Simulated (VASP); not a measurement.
# TiO2 in VASP: notebook

Runs on TiO2. Level: PBE+D3(BJ). Tasks: single point.

Program: VASP 6.6.1. These are calculated values, not measurements. Logs are shortened: lines on timing, memory, paths and dates and some standing lists are left out, and cuts for length are marked.

### Step 1. The cell of the first run

The cell holds a slab with vacuum, 24 atoms: a = 5.370 Å, b = 10.304 Å, c = 17.062 Å, α = 90.00°, β = 90.00°, γ = 105.10°.

### Step 2. Single point, PBE+D3(BJ)

The input, INCAR:

```
SYSTEM = TiO2
  PREC = Accurate
  ENCUT = 520
  EDIFF = 1E-6
  ISMEAR = -1
  SIGMA = 0.02
  LREAL = Auto
  LASPH = .TRUE.
  NELM = 80
  ALGO = Normal
  ISIF = 2
  LWAVE = .FALSE.
  LCHARG = .FALSE.
  GGA = PE
  IVDW = 12
  NBANDS = 114
```

The input, KPOINTS:

```
Automatic mesh
0
G
  2 1 1
  0 0 0
```

The input, POSCAR:

```
TiO2
1.0
    5.3699100000      0.0000000000      0.0000000000
   -2.6849550000      9.9481770000      0.0000000000
    0.0000000000      0.0000000000     17.0615330000
Ti O
8 16
Direct
    0.0000000000      0.0000000000      0.0586113803
    0.6526019492      0.8313784526      0.1701136703
    0.2682099444      0.5364198888      0.1343783117
    0.3841091622      0.2682099444      0.0964919155
    0.4874098404      0.1073563528      0.2539220831
    0.1308732537      0.8562071222      0.3107633997
    0.7962158924      0.5816140987      0.2848923365
    0.9114946254      0.3190534306      0.2597539154
    0.9036753031      0.8073338462      0.0900974139
    0.4851106862      0.5834737359      0.2142187340
    0.7486533395      0.9972982990      0.1407728133
    0.3645441773      0.7290883546      0.1028864171
    0.0402188328      0.2293787093      0.0944639617
    0.2877799554      0.0755515307      0.1279838101
    0.4804433951      0.4608784102      0.0650058819
    0.6216098999      0.2781012039      0.1736889645
    0.4344585474      0.9201283813      0.2358463334
    0.0429976273      0.6901767027      0.3558648569
    0.1897705818      0.0304477896      0.3186876584
    0.8766552088      0.7887877347      0.2421470568
    0.8078477258      0.4458806875      0.3423373503
    0.7543688496      0.1673371915      0.3123166013
   -0.0304018258      0.5015893867      0.2044540781
    0.2128619496      0.3082172744      0.2700167681
```

Potentials or basis: VASP PAW PBE potentials, release 64 (Ti_sv, O).

On the command line:

```
> cat potpaw_PBE.64/Ti_sv/POTCAR potpaw_PBE.64/O/POTCAR > POTCAR
> mpirun -np 1 vasp_std > vasp.out
```

OUTCAR:

```text
SYSTEM = TiO2
   PREC = Accurate
   ENCUT = 520
   EDIFF = 1E-6
   ISMEAR = -1
   LREAL = Auto
   LASPH = .TRUE.
   NELM = 80
   ISIF = 2
   GGA = PE
   IVDW = 12
 IVDW          = 12

 ion  position               nearest neighbor table
   1  0.000  0.000  0.059-  11 1.94  14 1.94   9 1.99  13 2.40   2 2.90
   2  0.653  0.831  0.170-  11 1.73  20 1.85   9 1.98  12 1.99  17 2.01   1 2.90
   3  0.268  0.536  0.134-  10 1.78  15 1.94  23 1.96  12 1.99
   4  0.384  0.268  0.096-  13 1.79  16 1.82  14 1.99  15 1.99
   5  0.487  0.107  0.254-  22 1.72  17 1.90  19 1.93  16 2.20  14 2.39   8 2.71
   6  0.131  0.856  0.311-  19 1.75  20 1.80  18 1.82  17 2.04
   7  0.796  0.582  0.285-  21 1.72  18 1.92  23 1.96  10 2.06  20 2.19
   8  0.911  0.319  0.260-  24 1.66  22 1.81  23 2.05  21 2.09  16 2.10   5 2.71
   9  0.904  0.807  0.090-   2 1.98   1 1.99
  10  0.485  0.583  0.214-   3 1.78   7 2.06
  11  0.749  0.997  0.141-   2 1.73   1 1.94
  12  0.365  0.729  0.103-   3 1.99   2 1.99
  13  0.040  0.229  0.094-   4 1.79   1 2.40
  14  0.288  0.076  0.128-   1 1.94   4 1.99   5 2.39
  15  0.480  0.461  0.065-   3 1.94   4 1.99
  16  0.622  0.278  0.174-   4 1.82   8 2.10   5 2.20
  17  0.434  0.920  0.236-   5 1.90   2 2.01   6 2.04
  18  0.043  0.690  0.356-   6 1.82   7 1.92
  19  0.190  0.030  0.319-   6 1.75   5 1.93
  20  0.877  0.789  0.242-   6 1.80   2 1.85   7 2.19
  21  0.808  0.446  0.342-   7 1.72   8 2.09
  22  0.754  0.167  0.312-   5 1.72   8 1.81
  23  0.970  0.502  0.204-   3 1.96   7 1.96   8 2.05
  24  0.213  0.308  0.270-   8 1.66

  LATTYP: Found a base centered orthorhombic cell.
 ALAT       =     5.3699100000
 B/A-ratio  =     3.7051559523
 C/A-ratio  =     3.1772474771

  Lattice vectors:

 A1 = (   2.6849550000,  -9.9481770000,   0.0000000000)
 A2 = (   2.6849550000,   9.9481770000,   0.0000000000)
 A3 = (   0.0000000000,   0.0000000000,  17.0615330000)

Analysis of symmetry for initial positions (statically):
=====================================================================
 Subroutine PRICEL returns:
 Original cell was already a primitive cell.

 Routine SETGRP: Setting up the symmetry group for a
 base centered orthorhombic supercell.

 Subroutine GETGRP returns: Found  1 space group operations
 (whereof  1 operations were pure point group operations)
 out of a pool of  8 trial point group operations.

The static configuration has the point symmetry C_1 .

Analysis of symmetry for dynamics (positions and initial velocities):
=====================================================================
 Subroutine PRICEL returns:
 Original cell was already a primitive cell.

 Routine SETGRP: Setting up the symmetry group for a
 base centered orthorhombic supercell.

 Subroutine GETGRP returns: Found  1 space group operations
 (whereof  1 operations were pure point group operations)
 out of a pool of  8 trial point group operations.

The dynamic configuration has the point symmetry C_1 .

 Subroutine INISYM returns: Found  1 space group operations
 (whereof  1 operations are pure point group operations),
 and found     1 'primitive' translations

----------------------------------------------------------------------------------------

                                     Primitive cell

  volume of cell :     911.4410

  direct lattice vectors                    reciprocal lattice vectors
     5.369910000  0.000000000  0.000000000     0.186222860  0.050260465  0.000000000
    -2.684955000  9.948177000  0.000000000     0.000000000  0.100520930  0.000000000
     0.000000000  0.000000000 17.061533000     0.000000000  0.000000000  0.058611380

  length of vectors
     5.369910000 10.304135528 17.061533000     0.192886153  0.100520930  0.058611380

  position of ions in fractional coordinates (direct lattice)
     0.000000000  0.000000000  0.058611380
     0.652601949  0.831378453  0.170113670
     0.268209944  0.536419889  0.134378312
     0.384109162  0.268209944  0.096491916
     0.487409840  0.107356353  0.253922083
     0.130873254  0.856207122  0.310763400
[... 16 lines left out ...]
     0.969598174  0.501589387  0.204454078
     0.212861950  0.308217274  0.270016768

[... 57 lines left out ...]
|     Your reciprocal lattice and k-lattice belong to different lattice       |
|     classes:                                                                |
|                                                                             |
|        The reciprocal lattice is base centered orthorhombic,                |
|        whereas your k-lattice is simple monoclinic.                         |
|                                                                             |
|     Results are often still useful ...                                      |
|                                                                             |
 -----------------------------------------------------------------------------

 WARNING: IBZKPT: internal override: KBLOWUP is changed to .FALSE.
      ... skipping the blow-up phase ...

 Subroutine IBZKPT returns following result:
 ===========================================

 Found      2 irreducible k-points:

 Following reciprocal coordinates:
            Coordinates               Weight
  0.000000  0.000000  0.000000      1.000000
  0.500000 -0.000000  0.000000      1.000000
   k-points           NKPTS =      2   k-points in BZ     NKDIM =      2   number of bands    NBANDS=    114
   number of dos      NEDOS =    301   number of ions     NIONS =     24
   total plane-waves  NPLWV = 409600
   dimension x,y,z NGX =    40 NGY =   80 NGZ =  128
   dimension x,y,z NGXF=    80 NGYF=  160 NGZF=  256
   ions per type =               8  16
   NGX,Y,Z   is equivalent  to a cutoff of  12.38, 12.91, 12.47 a.u.
   NGXF,Y,Z  is equivalent  to a cutoff of  24.77, 25.81, 24.94 a.u.
 SYSTEM =  TiO2
   PREC   = accura    normal or accurate (medium, high low for compatibility)
   ISTART =      0    job   : 0-new  1-cont  2-samecut
   ICHARG =      2    charge: 1-file 2-atom 10-const
   ISPIN  =      1    spin polarized calculation?
   LNONCOLLINEAR =      F non collinear calculations
   LSORBIT =      F    spin-orbit coupling
   LASPH  =      T    aspherical Exc in radial PAW
   ENCUT  =  520.0 eV  38.22 Ry    6.18 a.u.   9.98 19.16 31.72*2*pi/ulx,y,z
   NELM   =     80;   NELMIN=  2; NELMDL= -5     # of ELM steps
   EDIFF  = 0.1E-05   stopping-criterion for ELM
   LREAL  =      T    real-space projection
   EDIFFG = 0.1E-04   stopping-criterion for IOM
   NSW    =      0    number of steps for IOM
   IBRION =     -1    ionic relax: 0-MD 1-quasi-New 2-CG
   NFREE  =      0    steps in history (QN), initial steepest desc. (CG)
   ISIF   =      2    stress and relaxation
   ISYM   =      2    0-nonsym 1-usesym 2-fastsym
   POTIM  = 0.5000    time-step for ionic-motion
   TEBEG  =    0.0;   TEEND  =   0.0 temperature during run
   PSTRESS=    0.0 pullay stress
   NELECT =     192.0000    total number of electrons
   NUPDOWN=      -1.0000    fix difference up-down
   EMIN   =  10.00;   EMAX   =-10.00  energy-range for DOS
   EFERMI =   0.00;   METHOD = LEGACY
   ISMEAR =    -1;   SIGMA  =   0.02  broadening in eV -4-tet -1-fermi 0-gaus
   EFERMI_NEDOS =   21; number of points for ismear=-14 and -15
   IALGO  =     38    algorithm
   IMIX   =      4    mixing-type and parameters
     AMIX     =   0.40;   BMIX     =  1.00
     AMIX_MAG =   1.60;   BMIX_MAG =  1.00
  volume/ion in A,a.u.               =      37.98       256.28
  Fermi-wavevector in a.u.,A,eV,Ry     =   0.974090  1.840763 12.909904  0.948851
  Thomas-Fermi vector in A             =   2.104522
   LORBIT       =      0    0 simple, 1 ext, 2 COOP (PROOUT), +10 PAW based schemes
   GGA     = PE    functional components
   LHFCALC =     F    Hartree Fock is set to
   AEXX    =    0.0000 exact exchange contribution
   IVDW    =    12    specifies the selected vdW correction
   LEPSILON=     F    determine dielectric tensor
   LRPA    =     F    only Hartree local field effects (RPA)
 non-spin polarized calculation
  energy-cutoff  :      520.00
  volume of cell :      911.44
 maximum number of plane-waves:     24578
 NGX is ok and might be reduce to    40
   NGX = 19   NGY = 39   NGZ = 63

 number of electron     191.9999995 magnetization

 Free energy of the ion-electron system (eV)
  ---------------------------------------------------
  ext. energy  EPLUGINS =         0.00000000
  ---------------------------------------------------
  free energy    TOTEN  =      -199.64342034 eV

  energy without entropy =     -199.64342034  energy(sigma->0) =     -199.64342034

 E-fermi :  -2.2783     XC(G=0):  -4.1411

 val. band max:       -2.7408310379   @ k =   0.0000   0.0000   0.0000
 cond. band min:      -1.7650165857   @ k =   0.0000   0.0000   0.0000
 fundamental gap:      0.9758144521
 Fermi energy:        -2.2783062307

 k-point     1 :       0.0000    0.0000    0.0000
  band No.  band energies     occupation
      1     -60.4751      2.00000
      2     -59.8753      2.00000
      3     -59.5283      2.00000
      4     -59.4070      2.00000
      5     -59.2105      2.00000
      6     -59.1749      2.00000
[... 100 lines left out ...]
    107      -0.0611      0.00000
    108       0.1811      0.00000

 k-point     2 :       0.5000   -0.0000    0.0000
  band No.  band energies     occupation
      1     -60.4751      2.00000
      2     -59.8752      2.00000
      3     -59.5283      2.00000
      4     -59.4070      2.00000
      5     -59.2105      2.00000
      6     -59.1749      2.00000
[... 100 lines left out ...]
    107       0.2170      0.00000
    108       0.3057      0.00000
 [bands above 108 left out]

------------------------ aborting loop because EDIFF is reached ----------------------------------------

 Edisp (eV)   -3.04866

 E8    (eV) :    -1.2548

  FORCE on cell =-STRESS in cart. coord.  units (eV):
  Direction    XX          YY          ZZ          XY          YZ          ZX
  --------------------------------------------------------------------------------------
  -------------------------------------------------------------------------------------
  Total      -4.13398    -7.32894   -14.76271     0.26946    -3.46029     1.99748
  in kB      -7.26692   -12.88318   -25.95064     0.47367    -6.08267     3.51127
  external pressure =      -15.37 kB  Pullay stress =        0.00 kB

 VOLUME and BASIS-vectors are now :
 -----------------------------------------------------------------------------
  energy-cutoff  :      520.00
  volume of cell :      911.44
      direct lattice vectors                 reciprocal lattice vectors
     5.369910000  0.000000000  0.000000000     0.186222860  0.050260465  0.000000000
    -2.684955000  9.948177000  0.000000000     0.000000000  0.100520930  0.000000000
     0.000000000  0.000000000 17.061533000     0.000000000  0.000000000  0.058611380

 POSITION                                       TOTAL-FORCE (eV/Angst)
 -----------------------------------------------------------------------------------
      0.00000      0.00000      1.00000        -0.063380     -1.956755      7.306424
      1.27220      8.27070      2.90240        -1.928168     -4.383143     -2.398413
      0.00000      5.33640      2.29270         1.718910      4.107591      0.041781
      1.34250      2.66820      1.64630        -0.368797      1.974953      0.205830
      2.32910      1.06800      4.33230        -3.491286     -1.469242     -1.727120
     -1.59610      8.51770      5.30210         1.496179     -1.127911     -2.519126
[... 16 lines left out ...]
      3.85991      4.98990      3.48830        -0.145634      0.550655     -0.318384
      0.31550      3.06620      4.60690         1.342423     -0.319973     -0.691749
 -----------------------------------------------------------------------------------
    total drift:                                0.016695     -0.008030      0.011198

  FREE ENERGIE OF THE ION-ELECTRON SYSTEM (eV)
  ---------------------------------------------------
  free  energy   TOTEN  =      -202.6920846275 eV

  energy  without entropy=     -202.6920846275  energy(sigma->0) =     -202.69208463
```

It took 23 min on 1 thread of Intel Xeon 8259CL, shared host; peak memory 0.83 GiB.

Results:

| Item | Value |
| --- | --- |
| Free energy | -202.6921 eV |
| Largest force | 7.564 eV/Å |
| Band gap on the k mesh | 0.98 eV |
| Dispersion energy per atom | -0.127 eV |

Forces on the atoms (eV/Å):
```
Ti  -0.063 -1.957  7.306
Ti  -1.928 -4.383 -2.398
Ti   1.719  4.108  0.042
Ti  -0.369  1.975  0.206
Ti  -3.491 -1.469 -1.727
Ti   1.496 -1.128 -2.519
Ti   0.912 -0.501 -1.340
Ti  -0.023  4.212  0.043
O   -0.157  3.890 -1.797
O    0.790 -0.178  0.870
O    1.419  3.407 -2.782
O    0.666 -1.527  1.280
O    0.297  0.390 -1.369
O   -0.480 -1.988 -2.651
O   -1.472 -2.144  1.212
O    0.346 -1.549  2.110
O   -0.266 -1.304  1.898
O    0.097  0.693  0.651
O    0.069  2.429  0.942
O    0.178  0.209  0.814
O   -0.259 -1.519 -0.673
O   -0.676 -1.896  0.893
O   -0.146  0.551 -0.318
O    1.342 -0.320 -0.692
```

Caveat: the k points lie up to 0.63 Å⁻¹ apart; the atoms stand as in a frame of molecular dynamics.

### Step 3. Single point, PBE+D3(BJ)

The input, INCAR:

```
SYSTEM = TiO2
PREC = Accurate ; ENCUT = 520
EDIFF = 1E-6 ; ISMEAR = -1
SIGMA = 0.02 ; LREAL = Auto
LASPH = .TRUE. ; NELM = 80
ALGO = Normal ; ISIF = 2
LWAVE = .FALSE. ; LCHARG = .FALSE.
GGA = PE ; IVDW = 12
NBANDS = 114
```

KPOINTS is that of step 2.

The input, POSCAR:

```
TiO2
1.0
    5.3699100000      0.0000000000      0.0000000000
   -2.6849550000      9.9481770000      0.0000000000
    0.0000000000      0.0000000000     17.0615330000
Ti O
8 16
Direct
    0.0000000000      0.0000000000      0.0586113803
    0.6588841196      0.8098267652      0.1599094290
    0.2682099444      0.5364198888      0.1343783117
    0.3841091622      0.2682099444      0.0964919155
    0.3335435380      0.1122919305      0.2653337188
    0.1509084129      0.8315091298      0.3072643003
    0.8177643196      0.6005019814      0.2725605020
    0.8684674355      0.3134845711      0.2497958419
    0.9036753031      0.8073338462      0.0900974139
    0.4875739563      0.5905604615      0.2122318082
    0.7486533395      0.9972982990      0.1407728133
    0.3645441773      0.7290883546      0.1028864171
    0.2298121861      0.1465092549      0.0000293057
    0.2877799554      0.0755515307      0.1279838101
    0.4804433951      0.4608784102      0.0650058819
    0.6482671105      0.2554739426      0.1691231380
    0.4470361337      0.8674051537      0.2495848409
    0.1128901982      0.6799034637      0.3344717031
    0.2073639884      0.0342374286      0.3477120139
    0.8131437743      0.7799418929      0.2626258731
    0.6988054009      0.4491777740      0.3266588061
    0.6629967898      0.1955835727      0.3169644838
   -0.0321875836      0.4886322389      0.1999058350
    0.1542452407      0.2573536840      0.1834653428
```

Potentials or basis: VASP PAW PBE potentials, release 64 (Ti_sv, O).

On the command line:

```
> cat potpaw_PBE.64/Ti_sv/POTCAR potpaw_PBE.64/O/POTCAR > POTCAR
> mpirun -np 1 vasp_std > vasp.out
```

It took 23 min on 1 thread of Intel Xeon 8259CL, shared host; peak memory 0.83 GiB.

The run converged. Its results:

```yaml
Free_energy: -203.5546 eV
Largest_force: 7.896 eV/Å
Band_gap_on_the_k_mesh: 1.31 eV
Dispersion_energy_per_atom: -0.124 eV
```

Forces on the atoms (eV/Å):
```
Ti   1.496  0.314  3.768
Ti  -2.157  0.339 -0.222
Ti   2.293  3.713 -0.880
Ti  -0.139 -1.616 -0.611
Ti   3.478  2.109 -2.826
Ti   0.659  7.600 -2.037
Ti  -0.878 -5.827 -1.068
Ti  -1.029  0.018 -2.038
O    1.031  1.257 -1.539
O    0.830 -0.646  0.039
O    1.277  0.341 -2.029
O   -0.135 -2.372  0.265
O   -1.286  0.424  1.666
O   -1.030 -1.956  0.878
O   -1.969 -2.140  1.698
O    0.218  0.751  0.408
O   -3.274  1.111  0.970
O    1.577 -5.929  2.823
O   -1.127 -1.670  0.047
O    1.886  1.911  0.306
O    0.488  0.621 -0.755
O   -1.245 -1.161 -0.876
O   -0.212  1.422  0.010
O   -0.749  1.386  2.003
```

Levels at points of the mesh, in eV from the valence-band top:
```tsv
k point	band 94	band 95	band 96	band 97	band 98	band 99
(0.00, 0.00, 0.00)	-0.47	-0.33	0.00	1.31	1.55	1.92
(0.50, 0.00, 0.00)	-0.58	-0.44	-0.17	1.41	1.48	2.01
```

Caveat: the k points lie up to 0.63 Å⁻¹ apart; the atoms stand as in a frame of molecular dynamics.
